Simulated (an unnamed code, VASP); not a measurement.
# ZrSiS in two plane-wave programs, part 2 of 2

Wanted: the spread between two codes on one cell, functional and k mesh. The structure shown comes from an earlier run, which isn't shown and may have moved the atoms alone.

VASP 6.6.1 and the unnamed code.

So far: Starting point; the unnamed code: elastic constants, PBEsol.

**3. VASP: elastic constants, PBEsol**

Level of this step: PBEsol; plane waves and PAW (Zr_sv, Si, S) (VASP).

The same cell, functional, mesh and smearing now go to VASP, with its own data sets.

Lines of VASP's logs that name or quote its potential files are left out.

File INCAR:

```
SYSTEM = ZrSiS
PREC = Accurate
ENCUT = 500
EDIFF = 1E-08
NELM = 120
ISMEAR = 1
SIGMA = 0.25
LREAL = .FALSE.
ALGO = Normal
GGA = PS
NBANDS = 28
LASPH = .TRUE.
LORBIT = 11
LWAVE = .FALSE.
LCHARG = .FALSE.
ISIF = 3
IBRION = 6
NFREE = 2
POTIM = 0.015
NSW = 1
GGA_COMPAT = .FALSE.
KPAR = 2
```

File POSCAR:

```
ZrSiS
1.0
    3.5173488680      0.0000000000      0.0000000000
    0.0000000000      3.5173488680      0.0000000000
    0.0000000000      0.0000000000      8.0377161846
Zr Si S
2 2 2
Direct
    0.0000000000      0.5000000000      0.2706882849
    0.5000000000      0.0000000000      0.7293117151
    0.0000000000      0.0000000000      0.0000000000
    0.5000000000      0.5000000000      0.0000000000
    0.0000000000      0.5000000000      0.6204572932
    0.5000000000      0.0000000000      0.3795427068
```

File KPOINTS:

```
Automatic mesh
0
Gamma
8 8 4
0 0 0
```

Potentials, in the order of the species: Zr_sv, Si and S (PBE family, release 64).

The run is started by

```
> mpirun -np 2 vasp_std
```

Numbers of over 12 decimals in the logs are rounded to 6 here.

The log of the run:

```text
[banner, memory and clock lines left out]
running    2 mpi-ranks, on    1 nodes
 distrk:  each k-point on    1 cores,    2 groups
 distr:  one band on    1 cores,    1 groups

 POSCAR found type information on POSCAR ZrSiS
 POSCAR found :  3 types and       6 ions
|                                                                             |
|               ----> ADVICE to this user running VASP <----                  |
|                                                                             |
|     You enforced a specific xc type in the INCAR file but a different       |
|     [... a line on the potential file left out ...]
|     I HOPE YOU KNOW WHAT YOU ARE DOING!                                     |
|                                                                             |

 LDA part: xc-table for (Slater+PW92), standard interpolation
 POSCAR, INCAR and KPOINTS ok, starting setup
 FFT: planning ... GRIDC
 FFT: planning ... GRID_SOFT
 FFT: planning ... GRID
 WAVECAR not read
 entering main loop
       N       E                     dE             d eps       ncg     rms          rms(c)
DAV:   1     0.317921531675E+03    0.31792E+03   -0.21597E+04  2520   0.143E+03
DAV:   2    -0.213381975086E+02   -0.33926E+03   -0.33180E+03  3048   0.365E+02
DAV:   3    -0.476350291151E+02   -0.26297E+02   -0.25978E+02  4148   0.814E+01
DAV:   4    -0.491752445749E+02   -0.15402E+01   -0.15371E+01  3624   0.183E+01
DAV:   5    -0.492470271111E+02   -0.71783E-01   -0.71770E-01  3700   0.323E+00    0.242E+01
DAV:   6    -0.464577648359E+02    0.27893E+01   -0.11975E+01  2980   0.157E+01    0.107E+01
DAV:   7    -0.464550643806E+02    0.27005E-02   -0.96500E-01  3932   0.437E+00    0.444E+00
DAV:   8    -0.464393701246E+02    0.15694E-01   -0.77063E-02  3168   0.151E+00    0.444E-01
DAV:   9    -0.464384903126E+02    0.87981E-03   -0.89500E-03  3744   0.453E-01    0.228E-01
DAV:  10    -0.464385528856E+02   -0.62573E-04   -0.10077E-03  3356   0.231E-01    0.549E-02
DAV:  11    -0.464385662580E+02   -0.13372E-04   -0.60941E-05  3736   0.551E-02    0.270E-02
DAV:  12    -0.464385640835E+02    0.21745E-05   -0.47409E-06  3372   0.144E-02    0.101E-02
DAV:  13    -0.464385630275E+02    0.10560E-05   -0.20710E-06  3792   0.888E-03    0.104E-03
DAV:  14    -0.464385631121E+02   -0.84592E-07   -0.13921E-07  3404   0.235E-03    0.539E-04
DAV:  15    -0.464385631034E+02    0.86970E-08   -0.85649E-09  2144   0.509E-04
   1 F= -.46438563E+02 E0= -.46439397E+02  d E =0.250304E-02
[... from here on, the cycles between the ionic steps are left out ...]
   2 F= -.46421053E+02 E0= -.46421610E+02  d E =0.167057E-02
  17 F= -.46436867E+02 E0= -.46437842E+02  d E =0.292432E-02
  18 F= -.46437626E+02 E0= -.46438472E+02  d E =0.253765E-02
  19 F= -.46437626E+02 E0= -.46438472E+02  d E =0.253765E-02
  20 F= -.46437479E+02 E0= -.46438309E+02  d E =0.249057E-02
  21 F= -.46437479E+02 E0= -.46438309E+02  d E =0.249057E-02
  22 F= -.46437570E+02 E0= -.46438404E+02  d E =0.250122E-02
  23 F= -.46437570E+02 E0= -.46438404E+02  d E =0.250119E-02
  24 F= -.46437637E+02 E0= -.46438474E+02  d E =0.250932E-02
 Finite differences progress:
  Degree of freedom:  12/ 12
  Displacement:        1/  2
  Total:              23/ 24
 bond charge predicted
       N       E                     dE             d eps       ncg     rms          rms(c)
DAV:   1    -0.464340854314E+02    0.35519E-02   -0.99927E-01  2560   0.347E+00    0.533E-01
DAV:   2    -0.464378232556E+02   -0.37378E-02   -0.42187E-02  3116   0.842E-01    0.208E-01
DAV:   3    -0.464377147947E+02    0.10846E-03   -0.81801E-04  3480   0.130E-01    0.142E-01
DAV:   4    -0.464376588831E+02    0.55912E-04   -0.40908E-04  3016   0.804E-02    0.382E-02
DAV:   5    -0.464376590404E+02   -0.15734E-06   -0.53426E-05  3040   0.343E-02    0.153E-02
DAV:   6    -0.464376587144E+02    0.32603E-06   -0.30300E-06  3532   0.105E-02    0.973E-03
DAV:   7    -0.464376585469E+02    0.16745E-06   -0.65427E-07  2972   0.379E-03    0.506E-03
DAV:   8    -0.464376585204E+02    0.26550E-07   -0.26845E-07  2644   0.224E-03    0.134E-03
DAV:   9    -0.464376585163E+02    0.40782E-08   -0.21118E-08  2484   0.746E-04
  25 F= -.46437659E+02 E0= -.46438493E+02  d E =0.250420E-02
 Finite differences progress:
  Degree of freedom:  12/ 12
  Displacement:        2/  2
  Total:              24/ 24
```

Parts of OUTCAR (step 3):

```text
ion  position               nearest neighbor table
   1  0.000  0.500  0.271-   6 2.64   6 2.64   6 2.64   6 2.64   4 2.80   4 2.80   3 2.80   3 2.80
                             5 2.81
   2  0.500  0.000  0.729-   5 2.64   5 2.64   5 2.64   5 2.64   4 2.80   3 2.80   3 2.80   4 2.80
                             6 2.81
   3  0.000  0.000  0.000-   4 2.49   4 2.49   4 2.49   4 2.49   2 2.80   2 2.80   1 2.80   1 2.80

  LATTYP: Found a simple tetragonal cell.
 ALAT       =     3.5173488680
 C/A-ratio  =     2.2851631971

 Subroutine GETGRP returns: Found 16 space group operations
 (whereof  8 operations were pure point group operations)

The static configuration has the point symmetry D_2d.
 The point group associated with its full space group is D_4h.

 Found     45 irreducible k-points:

   k-points           NKPTS =     45   k-points in BZ     NKDIM =     45   number of bands    NBANDS=     28

   dimension x,y,z NGX =    28 NGY =   28 NGZ =   60
   dimension x,y,z NGXF=    56 NGYF=   56 NGZF=  120

   ENCUT  =  500.0 eV  36.75 Ry    6.06 a.u.   6.41  6.41 14.65*2*pi/ulx,y,z

   NELECT =      44.0000    total number of electrons

 k-points in reciprocal lattice and weights: Automatic mesh
   0.00000000  0.00000000  0.00000000       0.004
   0.12500000  0.00000000  0.00000000       0.016
   0.25000000  0.00000000  0.00000000       0.016
   0.37500000  0.00000000  0.00000000       0.016
   0.50000000  0.00000000  0.00000000       0.008
   0.12500000  0.12500000  0.00000000       0.016
   0.25000000  0.12500000  0.00000000       0.031
   0.37500000  0.12500000  0.00000000       0.031
   0.50000000  0.12500000  0.00000000       0.016
[...]
0.50000000  0.37500000  0.50000000       0.016
   0.50000000  0.50000000  0.50000000       0.004

 average (electrostatic) potential at core
       1 -73.9634       2 -73.9725       3 -79.0801       4 -79.0801       5 -82.3557
       6 -82.3580

 E-fermi :  10.0691

 k-point     1 :       0.0000    0.0000    0.0000
  band No.  band energies     occupation
    ...
     19       7.6912      2.00000
     20       7.9044      2.00000
     21       7.9044      2.00000
     22       8.7710      2.00000
     23      10.1342      0.57537
     24      10.8479     -0.00010
     25      11.3040     -0.00000
     26      11.3040     -0.00000
     27      11.3286     -0.00000
     28      11.5793     -0.00000

 k-point     2 :       0.1250    0.0000    0.0000
  band No.  band energies     occupation
    ...
     18       7.5265      2.00000
     19       7.5495      2.00000
     20       7.9756      2.00000
     21       8.3471      2.00000
     22       8.8634      2.00000
     23      10.4363     -0.05804
     24      10.8340     -0.00013
     25      10.9262     -0.00001
     26      11.6135     -0.00000
     27      11.7146     -0.00000
    ...

 k-point     3 :       0.2500    0.0000    0.0000
  band No.  band energies     occupation
    ...
     18       6.8365      2.00000
     19       7.8306      2.00000
     20       8.5761      2.00000
     21       8.6189      2.00000
     22       9.0374      2.00000
     23      10.6525     -0.00471
     24      10.7120     -0.00167
     25      10.9433     -0.00001
     26      11.8498     -0.00000
     27      12.3283     -0.00000
    ...

[...]
--------------------------------------------------------------------------------

 Eigenvectors and eigenvalues of the dynamical matrix
 ----------------------------------------------------

   1 f  =   10.863997 THz    68.260505 2PiTHz  362.383927 cm-1    44.929861 meV
             X         Y         Z           dx          dy          dz
      0.000000  1.758674  2.175716     0.128979   -0.006364   -0.000000
      1.758674  0.000000  5.862001    -0.128979    0.006364   -0.000000
      0.000000  0.000000  0.000000     0.678698    0.033490    0.000000
      1.758674  1.758674  0.000000    -0.678698   -0.033490   -0.000000
      0.000000  1.758674  4.987060     0.146696   -0.007239    0.000000
      1.758674  0.000000  3.050657    -0.146696    0.007239    0.000000

   2 f  =   10.863997 THz    68.260505 2PiTHz  362.383927 cm-1    44.929861 meV
             X         Y         Z           dx          dy          dz
      0.000000  1.758674  2.175716    -0.006364   -0.128979   -0.000000
      1.758674  0.000000  5.862001     0.006364    0.128979   -0.000000
      0.000000  0.000000  0.000000    -0.033490    0.678698    0.000000
      1.758674  1.758674  0.000000     0.033490   -0.678698    0.000000
      0.000000  1.758674  4.987060    -0.007239   -0.146696    0.000000
      1.758674  0.000000  3.050657     0.007239    0.146696   -0.000000

   3 f  =   10.297461 THz    64.700856 2PiTHz  343.486326 cm-1    42.586858 meV
             X         Y         Z           dx          dy          dz
      0.000000  1.758674  2.175716    -0.000000    0.000000    0.364566
      1.758674  0.000000  5.862001     0.000000   -0.000000    0.364566
      0.000000  0.000000  0.000000     0.000000    0.000000   -0.603828
      1.758674  1.758674  0.000000    -0.000000   -0.000000   -0.603828
      0.000000  1.758674  4.987060    -0.000000    0.000000   -0.049830
      1.758674  0.000000  3.050657     0.000000   -0.000000   -0.049830

   4 f  =    9.642142 THz    60.583368 2PiTHz  321.627252 cm-1    39.876679 meV
             X         Y         Z           dx          dy          dz
      0.000000  1.758674  2.175716     0.106931   -0.239569    0.000000
      1.758674  0.000000  5.862001    -0.106931    0.239569    0.000000
      0.000000  0.000000  0.000000    -0.075800   -0.169824   -0.000000
      1.758674  1.758674  0.000000     0.075800    0.169824    0.000000
      0.000000  1.758674  4.987060     0.256679   -0.575067    0.000000
      1.758674  0.000000  3.050657    -0.256679    0.575067   -0.000000

   5 f  =    9.642142 THz    60.583368 2PiTHz  321.627252 cm-1    39.876679 meV
             X         Y         Z           dx          dy          dz
      0.000000  1.758674  2.175716     0.239569    0.106931   -0.000000
      1.758674  0.000000  5.862001    -0.239569   -0.106931    0.000000
      0.000000  0.000000  0.000000    -0.169824    0.075800   -0.000000
      1.758674  1.758674  0.000000     0.169824   -0.075800    0.000000
      0.000000  1.758674  4.987060     0.575067    0.256679   -0.000000
      1.758674  0.000000  3.050657    -0.575067   -0.256679    0.000000

   6 f  =    9.197673 THz    57.790682 2PiTHz  306.801339 cm-1    38.038501 meV
             X         Y         Z           dx          dy          dz
      0.000000  1.758674  2.175716    -0.000000    0.000000    0.000000
      1.758674  0.000000  5.862001    -0.000000    0.000000   -0.000000
      0.000000  0.000000  0.000000    -0.000000   -0.000000    0.707107
      1.758674  1.758674  0.000000     0.000000    0.000000   -0.707107
      0.000000  1.758674  4.987060     0.000000   -0.000000   -0.000000
      1.758674  0.000000  3.050657     0.000000   -0.000000   -0.000000

   7 f  =    8.755065 THz    55.009696 2PiTHz  292.037534 cm-1    36.208023 meV
             X         Y         Z           dx          dy          dz
      0.000000  1.758674  2.175716    -0.000000   -0.000000   -0.292632
      1.758674  0.000000  5.862001    -0.000000   -0.000000    0.292632
      0.000000  0.000000  0.000000     0.000000    0.000000   -0.000000
      1.758674  1.758674  0.000000     0.000000    0.000000   -0.000000
      0.000000  1.758674  4.987060     0.000000    0.000000   -0.643713
      1.758674  0.000000  3.050657     0.000000    0.000000    0.643713

   8 f  =    8.663285 THz    54.433026 2PiTHz  288.976087 cm-1    35.828452 meV
             X         Y         Z           dx          dy          dz
      0.000000  1.758674  2.175716     0.405784   -0.013257    0.000000
      1.758674  0.000000  5.862001     0.405784   -0.013257    0.000000
      0.000000  0.000000  0.000000    -0.128408    0.004195    0.000000
      1.758674  1.758674  0.000000    -0.128408    0.004195   -0.000000
      0.000000  1.758674  4.987060    -0.564196    0.018432    0.000000
      1.758674  0.000000  3.050657    -0.564196    0.018432   -0.000000

   9 f  =    8.663285 THz    54.433026 2PiTHz  288.976087 cm-1    35.828452 meV
             X         Y         Z           dx          dy          dz
      0.000000  1.758674  2.175716     0.013257    0.405784   -0.000000
      1.758674  0.000000  5.862001     0.013257    0.405784    0.000000
      0.000000  0.000000  0.000000    -0.004195   -0.128408   -0.000000
      1.758674  1.758674  0.000000    -0.004195   -0.128408    0.000000
      0.000000  1.758674  4.987060    -0.018432   -0.564196   -0.000000
      1.758674  0.000000  3.050657    -0.018432   -0.564196    0.000000

  10 f  =    8.261525 THz    51.908695 2PiTHz  275.574824 cm-1    34.166908 meV
             X         Y         Z           dx          dy          dz
      0.000000  1.758674  2.175716    -0.000000   -0.000000   -0.256387
      1.758674  0.000000  5.862001    -0.000000   -0.000000   -0.256387
      0.000000  0.000000  0.000000     0.000000    0.000000   -0.206440
      1.758674  1.758674  0.000000     0.000000    0.000000   -0.206440
      0.000000  1.758674  4.987060     0.000000    0.000000    0.625818
      1.758674  0.000000  3.050657     0.000000    0.000000    0.625818

  11 f  =    6.137523 THz    38.563197 2PiTHz  204.725744 cm-1    25.382746 meV
             X         Y         Z           dx          dy          dz
      0.000000  1.758674  2.175716     0.000000    0.000000    0.643713
      1.758674  0.000000  5.862001     0.000000    0.000000   -0.643713
      0.000000  0.000000  0.000000    -0.000000   -0.000000    0.000000
      1.758674  1.758674  0.000000    -0.000000   -0.000000    0.000000
      0.000000  1.758674  4.987060     0.000000    0.000000   -0.292632
      1.758674  0.000000  3.050657     0.000000    0.000000    0.292632

  12 f  =    5.879193 THz    36.940058 2PiTHz  196.108764 cm-1    24.314377 meV
             X         Y         Z           dx          dy          dz
      0.000000  1.758674  2.175716     0.181324   -0.031127   -0.000000
      1.758674  0.000000  5.862001     0.181324   -0.031127    0.000000
      0.000000  0.000000  0.000000    -0.616090    0.105761   -0.000000
      1.758674  1.758674  0.000000    -0.616090    0.105761    0.000000
      0.000000  1.758674  4.987060     0.270632   -0.046458    0.000000
      1.758674  0.000000  3.050657     0.270632   -0.046458   -0.000000

  13 f  =    5.879193 THz    36.940058 2PiTHz  196.108764 cm-1    24.314377 meV
             X         Y         Z           dx          dy          dz
      0.000000  1.758674  2.175716     0.031127    0.181324   -0.000000
      1.758674  0.000000  5.862001     0.031127    0.181324    0.000000
      0.000000  0.000000  0.000000    -0.105761   -0.616090    0.000000
      1.758674  1.758674  0.000000    -0.105761   -0.616090    0.000000
      0.000000  1.758674  4.987060     0.046458    0.270632    0.000000
      1.758674  0.000000  3.050657     0.046458    0.270632   -0.000000
    [... 43 further lines ...]
      0.000000  1.758674  4.987060    -0.000000    0.000000   -0.325375
      1.758674  0.000000  3.050657    -0.000000    0.000000   -0.325375

 ELASTIC MODULI CONTR FROM IONIC RELAXATION (kBar)
 Direction    XX          YY          ZZ          XY          YZ          ZX
 --------------------------------------------------------------------------------
 XX         -66.6295    -25.5779     77.3226      0.0000     -0.0000      0.0000
 YY         -25.5779    -66.6295     77.3226      0.0000      0.0000      0.0000
 ZZ          77.3226     77.3226   -417.3113      0.0000      0.0000     -0.0000
 XY           0.0000      0.0000      0.0000      0.0000      0.0000      0.0000
 YZ          -0.0000      0.0000      0.0000      0.0000   -159.9380     -0.0000
 ZX           0.0000      0.0000     -0.0000      0.0000     -0.0000   -159.9380
 --------------------------------------------------------------------------------

 TOTAL ELASTIC MODULI (kBar)
 Direction    XX          YY          ZZ          XY          YZ          ZX
 --------------------------------------------------------------------------------
 XX        2711.2888    827.3294    830.6793      0.0000     -0.0000      0.0000
 YY         827.3294   2711.2888    830.6793      0.0000      0.0000      0.0000
 ZZ         830.6793    830.6793   2319.5707      0.0000      0.0000     -0.0000
 XY           0.0000      0.0000      0.0000   1347.0299      0.0000      0.0000
 YZ          -0.0000      0.0000      0.0000      0.0000    907.5766     -0.0000
 ZX           0.0000      0.0000     -0.0000      0.0000     -0.0000    907.5766
 --------------------------------------------------------------------------------

 total charge
# of ion       s       p       d       tot
------------------------------------------
    1        2.153   5.992   1.666   9.811
    2        2.153   5.992   1.666   9.811
    3        0.752   0.931   0.000   1.683
    4        0.752   0.931   0.000   1.683
    5        1.321   2.417   0.000   3.739
    6        1.321   2.417   0.000   3.739
--------------------------------------------------
tot          8.452  18.681   3.333  30.466
```

CONTCAR:

```
ZrSiS
   1.00000000000000
     3.5173488680000000    0.0000000000000000    0.0000000000000000
     0.0000000000000000    3.5173488680000000    0.0000000000000000
     0.0000000000000000    0.0000000000000000    8.0377161846000007
  Zr              Si              S
     2     2     2
Direct
     0.0000000000000000    0.5000000000000000    0.2706882848999967
     0.5000000000000000    0.0000000000000000    0.7293117151000033
     0.0000000000000000    0.0000000000000000    0.0000000000000000
     0.5000000000000000    0.5000000000000000    0.0000000000000000
     0.0000000000000000    0.5000000000000000    0.6185910914512049
     0.5000000000000000    0.0000000000000000    0.3795427068000023
```

Levels, forces or a CONTCAR printed for this step are those of its last displaced cell, not of the structure at rest.

**4. Comparison**

Known differences besides the potentials themselves: the cutoff is 420 eV in the unnamed code and 500 eV in VASP; the unnamed code makes its cores anew for this functional, VASP keeps those of its PBE data sets; VASP takes each elastic constant from one size of strain, the unnamed code from those that its log lists. Total energies have different zeros and are not compared.

The two programs side by side:

```csv
quantity,unnamed code,VASP,difference
C11 (GPa),270.6,271.1,-0.18 %
C22 (GPa),270.6,271.1,-0.18 %
C33 (GPa),231.0,232.0,-0.42 %
C12 (GPa),82.3,82.7,-0.55 %
C13 (GPa),82.8,83.1,-0.28 %
C23 (GPa),82.8,83.1,-0.28 %
C44 (GPa),90.7,90.8,-0.06 %
C55 (GPa),90.7,90.8,-0.06 %
C66 (GPa),134.2,134.7,-0.39 %
```

**5. What came out**

```
difference in C12 (elastic constants, PBEsol) : -0.55 %
```

In words: The difference in C12 is -0.55 % (elastic constants, PBEsol), within the 5 % picked in this series as the mark of a large difference. Such differences can come from data sets, numerical settings and the points named under the comparisons, not from the functional's error against experiment.

[Lines on the potential files, build, host, timing and source positions are cut from VASP's logs without a mark.]

[Logs are printed without paths, hosts, clocks, repeated set-up lines and the standing remarks that a program may print on its own settings, such as how far it seeks lower states.]

[Hosts, paths, dates, database ids (printed as entryN), source tags and the programs' standing remarks are cut or masked in the printed files.]

[VASP runs that did not converge can be left out without a line of their own.]
